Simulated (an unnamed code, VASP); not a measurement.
# SiO2: VASP beside the unnamed code

One calculation is typed for both programs; each brings its own data sets. How far apart do they land? The structure shown is the end of the unnamed-code relaxation below.

Main program and level: unnamed code; plane waves, with VASP 6.6.1 beside it; PBEsol.

## Step 1: Starting point

Symmetry: P4_12_12, No. 92, tetragonal system. The conventional cell has a = 5.034 Å, b = 5.034 Å, c = 7.082 Å, α = 90.00°, β = 90.00°, γ = 90.00°. Si has 4 O at 1.62 Å nearest. O has 2 Si at 1.62 Å nearest. Farther neighbours and most contacts between anions are not listed.

## Step 2: unnamed code: relaxation, PBEsol

The unnamed code runs on its PAW soft_1 files.

This run makes the geometry at which the two programs are then compared.

Contents of input.yaml:

```yaml
crystal:
  lattice:
    - [5.016920265, 0.0, 0.0]
    - [0.0, 5.016920265, 0.0]
    - [0.0, 0.0, 7.08212707]
  atoms:
    - { symbol: Si, position: [0.2978959, 0.2978959, 0.0] }
    - { symbol: Si, position: [0.2021041, 0.7978959, 0.25] }
    - { symbol: Si, position: [0.7021041, 0.7021041, 0.5] }
    - { symbol: Si, position: [0.7978959, 0.2021041, 0.75] }
    - { symbol: O, position: [0.2396495, 0.101571, 0.1781628] }
    - { symbol: O, position: [0.398429, 0.7396495, 0.4281628] }
    - { symbol: O, position: [0.7603505, 0.898429, 0.6781628] }
    - { symbol: O, position: [0.601571, 0.2603505, 0.9281628] }
    - { symbol: O, position: [0.7396495, 0.398429, 0.5718372] }
    - { symbol: O, position: [0.898429, 0.7603505, 0.3218372] }
    - { symbol: O, position: [0.2603505, 0.601571, 0.0718372] }
    - { symbol: O, position: [0.101571, 0.2396495, 0.8218372] }
kpoints:
  mp_grid: { grid: [6, 6, 4] }
scf:
  occupations: { method: fermi_dirac, width: 0.02 }
hamiltonian:
  xc: pbesol
  pseudopotentials: { kind: paw, paw: { folder: soft_1 }, xc_functional: pbe }
basis:
  ecutwfc: 600
output:
  forces: true
  stress: true
relax:
  f_tol: 0.005
  max_steps: 70
  cell: { stress_tol: 0.02, p_target: 0, fix: [c, alpha, beta, gamma] }
```

Command:

```console
$ dft run input.yaml --threads 4 --pin off --max-ram 10240MiB --backend cpu --events-out ev --progress --plain --runs-dir out
```

Numbers of over 12 decimals in the logs are rounded to 6 here.

Output:

```text
Engine: dft, aarch64-unknown-linux-gnu
Pseudopotentials: kind: paw
Pseudopotential: Si, paw, valence charge 4, recommended cutoff 420 eV (normal), soft_1/Si.paw
Pseudopotential: O, paw, valence charge 6, recommended cutoff 420 eV (normal), soft_1/O.paw
Functional definition: PBEsol
  exchange = pbesol_x
  correlation = pbesol_c
Crystal: 12 atoms, lattice volume = 178.254 Å³
Basis set: ecut = 600 eV, 5929 PW (Γ), exchange–correlation on 90×90×120 points (8 copies of the dense FFT grid, shifted against one another)
Bands: 44, of which v1, the nominal top of the filled ones, is band 32 counted from 1 (31 counted from 0)
Symmetry: 8 space group operations
Space group: P41212 (ITA 92), of the structure as read, at distance tolerance 5.6e-5 Å
k-points: 30 of 144 (time reversal used)
Non-local potential: Si, projectors of the file, l = 0: 2, l = 1: 2, l = 2: 1
Non-local potential: O, projectors of the file, l = 0: 2, l = 1: 2, l = 2: 1
PAW form: soft (Blöchl's): semilocal exchange-correlation on the pseudo side does not see the compensation charge
PAW frozen core: Si, regenerated for the run's functional, and the local potential with it (the file was generated under x = pbe(κ = 0.804, μ = 0.219515), c = pbe(β = 0.066725))
PAW frozen core: O, regenerated for the run's functional, and the local potential with it (the file was generated under x = pbe(κ = 0.804, μ = 0.219515), c = pbe(β = 0.066725))
PAW one-centre angular grid: Si, 110 points (default); XC on 64 Gauss nodes
PAW one-centre angular grid: O, 110 points (default); XC on 64 Gauss nodes
Initial density: superposition of atomic densities (chi_scale 0.1, normalization cell, long waves kept (reshape's long-wave potential 0.00 eV rms))
Initial wavefunctions: pseudopotential atomic-orbital guess
Functional: x = pbesol(κ = 0.804, μ = 0.123457), c = pbesol(β = 0.046)
SCF iter   1: F=—  HF=-6992.525103 eV  |F-HF|=—  |Δ(HF+E_count)|=         —  Δρ=1.14e-1  dr2=2.14e1  ethr=3.10e-3  ⟨swp⟩=7.1  Hψ=6380  notcnv=0  defer=31
preconditioner: auto → Resta (q_TF=auto, 2.300 Å⁻¹)  ε∞=2.6  [insulator: Δε(μ)=6.972 eV  Ē_g=17.656 eV  σ=0.020 eV  W_gap=1.00  n_scr=36 (ndim 8)  ℏωp=22.2 eV  f_vac=0.128  D(μ)=0.00/eV (n_scr^D=0)  ε∞_Penn≈2.6]
SCF iter   2: F=—  HF=-6986.671765 eV  |F-HF|=—  |Δ(HF+E_count)|=    5.85e0  Δρ=4.07e-2  dr2=1.20e0  ethr=3.10e-3  ⟨swp⟩=4.9  Hψ=3644  notcnv=0  defer=178
SCF iter   3: F=—  HF=-6986.530774 eV  |F-HF|=—  |Δ(HF+E_count)|=   1.41e-1  Δρ=1.94e-2  dr2=3.85e-1  ethr=1.87e-3  ⟨swp⟩=2.0  Hψ=1323  notcnv=0  defer=178
SCF iter   4: F=—  HF=-6986.527143 eV  |F-HF|=—  |Δ(HF+E_count)|=   3.63e-3  Δρ=1.58e-3  dr2=4.29e-3  ethr=6.02e-4  ⟨swp⟩=3.0  Hψ=2284  notcnv=0  defer=178
SCF iter   5: F=—  HF=-6986.535779 eV  |F-HF|=—  |Δ(HF+E_count)|=   8.64e-3  Δρ=4.33e-4  dr2=2.53e-4  ethr=6.71e-6  ⟨swp⟩=3.6  Hψ=2246  notcnv=0  defer=178
SCF iter   6: F=—  HF=-6986.536054 eV  |F-HF|=—  |Δ(HF+E_count)|=   2.75e-4  Δρ=7.39e-5  dr2=1.14e-5  ethr=3.95e-7  ⟨swp⟩=2.0  Hψ=2043  notcnv=0  defer=178
SCF iter   7: F=—  HF=-6986.536015 eV  |F-HF|=—  |Δ(HF+E_count)|=   3.81e-5  Δρ=1.26e-5  dr2=2.44e-7  ethr=1.79e-8  ⟨swp⟩=2.0  Hψ=2399  notcnv=0  defer=178
SCF iter   8: F=-6986.536016 eV  HF=-6986.536016 eV  |F-HF|=3.04e-8  |Δ(HF+E_count)|=   9.36e-7  Δρ=3.15e-6  dr2=1.32e-8  ethr=1.56e-10  ⟨swp⟩=5.3  Hψ=4965  notcnv=0
SCF 1 converged in 8 iterations: F = -6986.536016 eV  dr2 = 1.32e-8
  greatest PAW one-centre occupation: 0.858 electrons in one spin orbital (limit 2), on the O atom at site 11 (counted from 0), in its partial waves of l = 0
relax step   1: F+E_penalty+E_count = -6986.53601639 eV  Δ(F+E_penalty+E_count) = +0.000e0 eV  max|allowed force component| = 2.126e-1 eV/Å  Δτ_max = 0.0000 Å  P = -0.806 GPa  Ω = 178.254 Å³  fix = [c, alpha, beta, gamma]  reactions: c -2.138 GPa  (8 SCF iters, dr2 threshold 1.00e-7 eV, accepted)
[...]
relax step   4: F+E_penalty+E_count = -6986.54424648 eV  Δ(F+E_penalty+E_count) = -5.828e-4 eV  max|allowed force component| = 1.075e-2 eV/Å  Δτ_max = 0.0054 Å  P = -0.222 GPa  Ω = 178.434 Å³  energy of the carried Pulay correction = -2.120e-5 eV  fix = [c, alpha, beta, gamma]  reactions: c -0.662 GPa  (6 SCF iters, dr2 threshold 1.05e-8 eV, accepted)
[...]
relax step   5: F+E_penalty+E_count = -6986.54500900 eV  Δ(F+E_penalty+E_count) = -7.625e-4 eV  max|allowed force component| = 1.054e-3 eV/Å  Δτ_max = 0.0156 Å  P = -0.144 GPa  Ω = 179.488 Å³  energy of the carried Pulay correction = -1.445e-4 eV  fix = [c, alpha, beta, gamma]  reactions: c -0.446 GPa  (7 SCF iters, dr2 threshold 7.23e-9 eV, accepted)
[...]
relax step   6: F+E_penalty+E_count = -6986.54516456 eV  Δ(F+E_penalty+E_count) = -1.556e-4 eV  max|allowed force component| = 1.079e-3 eV/Å  Δτ_max = 0.0000 Å  P = -0.143 GPa  Ω = 179.488 Å³  fix = [c, alpha, beta, gamma]  reactions: c -0.445 GPa  stress off target by 8.17e-3 GPa on what of the cell is left free  SCF on the basis re-selected at this cell (its energy is not comparable with the rows above)  (5 SCF iters)
basis re-selected at this cell: Δ(F+E_penalty+E_count) = -1.556e-4 eV, ΔP = +0.001 GPa vs the last step (what re-selecting the basis moved, of the pressure what is left beyond the Pulay correction that the steps carried, after the strain that the cell walked since its last selection, with what the two solves' SCF thresholds leave and, on support functions, any second-order correction that the steps lacked; it is no m [...]
SCF converged after 5 iterations
Free energy (F): -6986.545165 eV
Harris-Foulkes:  -6986.545165 eV  (|F-HF|=9.28e-11)
Internal energy: -6986.545165 eV  (E = F + TS)
E sigma→0 (E₀):  -6986.545165 eV
Fermi energy:    3.734563 eV
--- Per-component energies (eV) ---
  E_band       = -380.213326
  E_kinetic    = 1548.062703
  E_local      = -4591.428445  (includes V_loc(G=0)·N_el)
  E_nonlocal   = 510.835476
  E_hartree    = 1719.291265
  E_xc         = -792.533542
  E_vxc        = -921.151771  (∫ρ·V_xc dr)
  E_paw        = -3256.492767  (= ΣΔE_a)
  E_vpaw       = -365.115506  (= ΣTr[D̂ρ^β])
  E_aug_tail   = 0.001633  (compensation charges beyond the density's cutoff)
  E_ewald      = -2124.690034
  E_core_change = 0.408546  (= ΣΔE_core)
  E_smearing   = -0.000000  (= −TS)
  E_closure    = -0.000000  (closes the sum)
  Σ components = -6986.545165   (vs F -6986.545165, Δ=0.00e0)
--- Forces (eV/Å), atoms counted from 1 ---
  atom   1  Si    -0.00065446    -0.00065446     0.00000000
  atom   2  Si     0.00065446    -0.00065446    -0.00000000
  atom   3  Si     0.00065446     0.00065446     0.00000000
  atom   4  Si    -0.00065446     0.00065446    -0.00000000
  atom   5  O      0.00038529    -0.00107919    -0.00056724
  atom   6  O      0.00107919     0.00038529    -0.00056724
  atom   7  O     -0.00038529     0.00107919    -0.00056724
  atom   8  O     -0.00107919    -0.00038529    -0.00056724
  atom   9  O      0.00038529     0.00107919     0.00056724
  atom  10  O      0.00107919    -0.00038529     0.00056724
  atom  11  O     -0.00038529    -0.00107919     0.00056724
  atom  12  O     -0.00107919     0.00038529     0.00056724
  max |Σ_I F_I| component: 6.94e-18 eV/Å
--- Stress (GPa, compression-positive) ---
        0.008168       0.000000      -0.000000
        0.000000       0.008168       0.000000
       -0.000000       0.000000      -0.445246
  P = ⅓ Tr σ = -0.1430 GPa (-1.430 kbar)
--- Relaxed structure (5 steps of the walk, 5 accepted, 1 SCFs on fresh bases) ---
  F+E_penalty+E_count = -6986.54516456 eV   max|allowed force component| = 1.079e-3 eV/Å   (the final SCF, on the basis selected at the relaxed cell)
  cell:  # Å, volume = 179.4884 Å³
    - [5.034268, 0.0, 0.0]
    - [0.0, 5.034268, 0]
    - [0.0, 0, 7.08212707]
  atoms:
    - { symbol: Si, position: [0.295921, 0.295921, 0] }
    - { symbol: Si, position: [0.204079, 0.795921, 0.250000] }
    - { symbol: Si, position: [0.704079, 0.704079, 0.500000] }
    - { symbol: Si, position: [0.795921, 0.204079, 0.75] }
    - { symbol: O, position: [0.240460, 0.097939, 0.175775] }
    - { symbol: O, position: [0.402061, 0.740460, 0.425775] }
    - { symbol: O, position: [0.759540, 0.902061, 0.675775] }
    - { symbol: O, position: [0.597939, 0.259540, 0.925775] }
    - { symbol: O, position: [0.740460, 0.402061, 0.574225] }
    - { symbol: O, position: [0.902061, 0.759540, 0.324225] }
    - { symbol: O, position: [0.259540, 0.597939, 0.074225] }
    - { symbol: O, position: [0.097939, 0.240460, 0.824225] }
```

Together with a second run for the bands (not shown), it took 56 s on 4 threads of Arm Neoverse V2, shared host.

The column dr2 measures how far the density is from self-consistency, as an energy; F and HF (Harris–Foulkes) agree once it is small.

## Step 3: VASP: single point, PBEsol, pair 1

The same cell, functional, mesh and smearing now go to VASP, with its own data sets.

Lines of VASP's logs that name or quote its potential files are left out.

Contents of INCAR:

```
SYSTEM = SiO2
PREC = Accurate
ENCUT = 600
EDIFF = 1E-06
NELM = 120
ISMEAR = -1
SIGMA = 0.02
LREAL = .FALSE.
ALGO = Normal
GGA = PS
NBANDS = 44
LORBIT = 11
LWAVE = .FALSE.
LCHARG = .FALSE.
ISIF = 2
LASPH = .TRUE.
GGA_COMPAT = .FALSE.
EFERMI = MIDGAP
KPAR = 2
```

Contents of POSCAR:

```
SiO2
1.0
    5.0342675187      0.0000000000      0.0000000000
    0.0000000000      5.0342675187      0.0000000000
    0.0000000000      0.0000000000      7.0821270700
Si O
4 8
Direct
    0.2959208971      0.2959208971      0.0000000000
    0.2040791029      0.7959208971      0.2500000000
    0.7040791029      0.7040791029      0.5000000000
    0.7959208971      0.2040791029      0.7500000000
    0.2404603439      0.0979392180      0.1757754898
    0.4020607820      0.7404603439      0.4257754898
    0.7595396561      0.9020607820      0.6757754898
    0.5979392180      0.2595396561      0.9257754898
    0.7404603439      0.4020607820      0.5742245102
    0.9020607820      0.7595396561      0.3242245102
    0.2595396561      0.5979392180      0.0742245102
    0.0979392180      0.2404603439      0.8242245102
```

Contents of KPOINTS:

```
Automatic mesh
0
Gamma
6 6 4
0 0 0
```

Potentials, in the order of the species: Si and O (PBE family, release 64).

Command:

```console
$ mpirun -np 2 vasp_std
```

Output:

```text
[banner, memory and clock lines left out]
running    2 mpi-ranks, on    1 nodes
 distrk:  each k-point on    1 cores,    2 groups
 distr:  one band on    1 cores,    1 groups

 POSCAR found type information on POSCAR SiO
 POSCAR found :  2 types and      12 ions
|                                                                             |
|               ----> ADVICE to this user running VASP <----                  |
|                                                                             |
|     You enforced a specific xc type in the INCAR file but a different       |
|     [... a line on the potential file left out ...]
|     I HOPE YOU KNOW WHAT YOU ARE DOING!                                     |
|                                                                             |

 LDA part: xc-table for (Slater+PW92), standard interpolation
 POSCAR, INCAR and KPOINTS ok, starting setup
 FFT: planning ... GRIDC
 FFT: planning ... GRID_SOFT
 FFT: planning ... GRID
 WAVECAR not read
 entering main loop
       N       E                     dE             d eps       ncg     rms          rms(c)
DAV:   1     0.437246278161E+03    0.43725E+03   -0.35030E+04  2640   0.147E+03
DAV:   2    -0.752950719790E+02   -0.51254E+03   -0.49311E+03  3444   0.323E+02
DAV:   3    -0.110151900553E+03   -0.34857E+02   -0.34683E+02  3224   0.889E+01
DAV:   4    -0.110636557863E+03   -0.48466E+00   -0.48364E+00  3288   0.114E+01
DAV:   5    -0.110645349835E+03   -0.87920E-02   -0.87867E-02  3232   0.151E+00    0.286E+01
DAV:   6    -0.988557834587E+02    0.11790E+02   -0.45166E+01  3088   0.306E+01    0.139E+01
DAV:   7    -0.987554827533E+02    0.10030E+00   -0.12617E+00  3092   0.473E+00    0.508E+00
DAV:   8    -0.987116611214E+02    0.43822E-01   -0.64496E-02  3224   0.161E+00    0.186E+00
DAV:   9    -0.987202410420E+02   -0.85799E-02   -0.31195E-02  2900   0.107E+00    0.378E-01
DAV:  10    -0.987249214832E+02   -0.46804E-02   -0.67144E-03  3028   0.362E-01    0.127E-01
DAV:  11    -0.987249920075E+02   -0.70524E-04   -0.18239E-03  3192   0.215E-01    0.332E-02
DAV:  12    -0.987250192309E+02   -0.27223E-04   -0.59805E-05  3080   0.392E-02    0.261E-02
DAV:  13    -0.987250349568E+02   -0.15726E-04   -0.37524E-05  2956   0.288E-02    0.400E-03
DAV:  14    -0.987250357470E+02   -0.79024E-06   -0.11766E-06  2312   0.573E-03
   1 F= -.98725036E+02 E0= -.98725036E+02  d E =0.000000E+00
```

OUTCAR, selected parts (step 3):

```text
ion  position               nearest neighbor table
   1  0.296  0.296  0.000-   5 1.62  12 1.62  11 1.62   8 1.62   2 3.11   4 3.11   2 3.11   4 3.11

  LATTYP: Found a simple tetragonal cell.
 ALAT       =     5.0342675187
 C/A-ratio  =     1.4067840145

 Subroutine GETGRP returns: Found  8 space group operations
 (whereof  2 operations were pure point group operations)

The static configuration has the point symmetry C_2 .
 The point group associated with its full space group is D_4 .

 Found     30 irreducible k-points:

   k-points           NKPTS =     30   k-points in BZ     NKDIM =     30   number of bands    NBANDS=     44

   dimension x,y,z NGX =    40 NGY =   40 NGZ =   60
   dimension x,y,z NGXF=    80 NGYF=   80 NGZF=  120

   ENCUT  =  600.0 eV  44.10 Ry    6.64 a.u.  10.05 10.05 14.14*2*pi/ulx,y,z

   NELECT =      64.0000    total number of electrons

 k-points in reciprocal lattice and weights: Automatic mesh
   0.00000000  0.00000000  0.00000000       0.007
   0.16666667  0.00000000  0.00000000       0.028
   0.33333333  0.00000000  0.00000000       0.028
   0.50000000  0.00000000  0.00000000       0.014
   0.16666667  0.16666667  0.00000000       0.028
   0.33333333  0.16666667  0.00000000       0.056
   0.50000000  0.16666667  0.00000000       0.028
   0.33333333  0.33333333  0.00000000       0.028
   0.50000000  0.33333333  0.00000000       0.028
[...]
0.50000000  0.33333333  0.50000000       0.028
   0.50000000  0.50000000  0.50000000       0.007

 average (electrostatic) potential at core
       1 -87.6191       2 -87.6191       3 -87.6191       4 -87.6191       5 -73.7039
       6 -73.7039       7 -73.7039       8 -73.7039       9 -73.7039      10 -73.7039
      11 -73.7039      12 -73.7039

 E-fermi :   2.5456

 k-point     1 :       0.0000    0.0000    0.0000
  band No.  band energies     occupation
    ...
     28      -1.3814      2.00000
     29      -0.8829      2.00000
     30      -0.4887      2.00000
     31      -0.4887      2.00000
     32      -0.2390      2.00000
     33       5.3301      0.00000
     34       8.3990      0.00000
     35       8.3990      0.00000
     36       8.6870      0.00000
     37       8.6870      0.00000
    ...

 k-point     2 :       0.1667    0.0000    0.0000
  band No.  band energies     occupation
    ...
     28      -1.3593      2.00000
     29      -0.9375      2.00000
     30      -0.5920      2.00000
     31      -0.5142      2.00000
     32      -0.3252      2.00000
     33       5.6183      0.00000
     34       8.4628      0.00000
     35       8.5040      0.00000
     36       8.7159      0.00000
     37       8.7194      0.00000
    ...

 k-point     3 :       0.3333    0.0000    0.0000
  band No.  band energies     occupation
    ...
     28      -1.1867      2.00000
     29      -0.9337      2.00000
     30      -0.7991      2.00000
     31      -0.5869      2.00000
     32      -0.5513      2.00000
     33       6.3536      0.00000
     34       8.2923      0.00000
     35       8.7165      0.00000
     36       8.7804      0.00000
     37       8.9633      0.00000
    ...

  Total        0.2567367      0.2567367     -0.2992612      0.0000000      0.0000000     -0.0000000
  in kB        2.2917237      2.2917237     -2.6713127      0.0000000      0.0000000     -0.0000000
  external PRESSURE =       0.6373783 kB  Pullay stress =       0.0000000 kB

  energy-cutoff  :      600.00
  volume of cell :      179.49
      direct lattice vectors                 reciprocal lattice vectors
     5.034267519  0.000000000  0.000000000     0.198638629  0.000000000  0.000000000
     0.000000000  5.034267519  0.000000000     0.000000000  0.198638629  0.000000000
     0.000000000  0.000000000  7.082127070     0.000000000  0.000000000  0.141200516

 POSITION                                       TOTAL-FORCE (eV/Angst)
 -----------------------------------------------------------------------------------
      1.48974      1.48974      0.00000         0.017702      0.017702     -0.000000
      1.02739      4.00688      1.77053        -0.017702      0.017702     -0.000000
      3.54452      3.54452      3.54106        -0.017702     -0.017702     -0.000000
      4.00688      1.02739      5.31160         0.017702     -0.017702     -0.000000
      1.21054      0.49305      1.24486        -0.000290      0.006266      0.003971
      2.02408      3.72768      3.01540        -0.006266     -0.000290      0.003971
      3.82373      4.54122      4.78593         0.000290     -0.006266      0.003971
      3.01019      1.30659      6.55646         0.006266      0.000290      0.003971
      3.72768      2.02408      4.06673        -0.000290     -0.006266     -0.003971
      4.54122      3.82373      2.29620        -0.006266      0.000290     -0.003971
      1.30659      3.01019      0.52567         0.000290      0.006266     -0.003971
      0.49305      1.21054      5.83726         0.006266     -0.000290     -0.003971
 -----------------------------------------------------------------------------------
    total drift:                               -0.000000      0.000000      0.000000

  FREE ENERGIE OF THE ION-ELECTRON SYSTEM (eV)
  ---------------------------------------------------
  free  energy   TOTEN  =       -98.7250357470 eV

  energy  without entropy=      -98.7250357470  energy(sigma->0) =      -98.72503575

 total charge
# of ion       s       p       d       tot
------------------------------------------
    1        0.645   0.999   0.000   1.643
    2        0.645   0.999   0.000   1.643
    3        0.645   0.999   0.000   1.643
    4        0.645   0.999   0.000   1.643
    5        1.540   3.686   0.000   5.226
    6        1.540   3.686   0.000   5.226
    7        1.540   3.686   0.000   5.226
    8        1.540   3.686   0.000   5.226
    9        1.540   3.686   0.000   5.226
   10        1.540   3.686   0.000   5.226
   11        1.540   3.686   0.000   5.226
   12        1.540   3.686   0.000   5.226
--------------------------------------------------
tot         14.897  33.485   0.000  48.382

[... 3 further parts left out ...]
```

The gap is read on the k-mesh alone, so it is an upper bound where the band edges lie off the mesh.

## Step 4: Comparison

Known differences besides the potentials themselves: the unnamed code makes its cores anew for this functional, VASP keeps those of its PBE data sets; the unnamed code's pressure holds a Pulay correction, VASP's none. Total energies have different zeros and are not compared.

Both answers:

```tsv
quantity	unnamed code	VASP	difference
pressure (GPa)	-0.14	0.06	-0.21
gap on the k mesh (eV)	5.571	5.569	+0.002
```

The largest component of a force difference here is 18 meV/Å. A gap on the mesh is an upper bound, since the band edges may lie between its points.

(Part 1 of 2 ends here.)

[Lines on the potential files, build, host, timing and source positions are cut from VASP's logs without a mark.]

[Logs are printed without paths, hosts, clocks, repeated set-up lines and the standing remarks that a program may print on its own settings, such as how far it seeks lower states.]

[Hosts, paths, dates, database ids (printed as entryN), source tags and the programs' standing remarks are cut or masked in the printed files.]

[VASP runs that did not converge can be left out without a line of their own.]
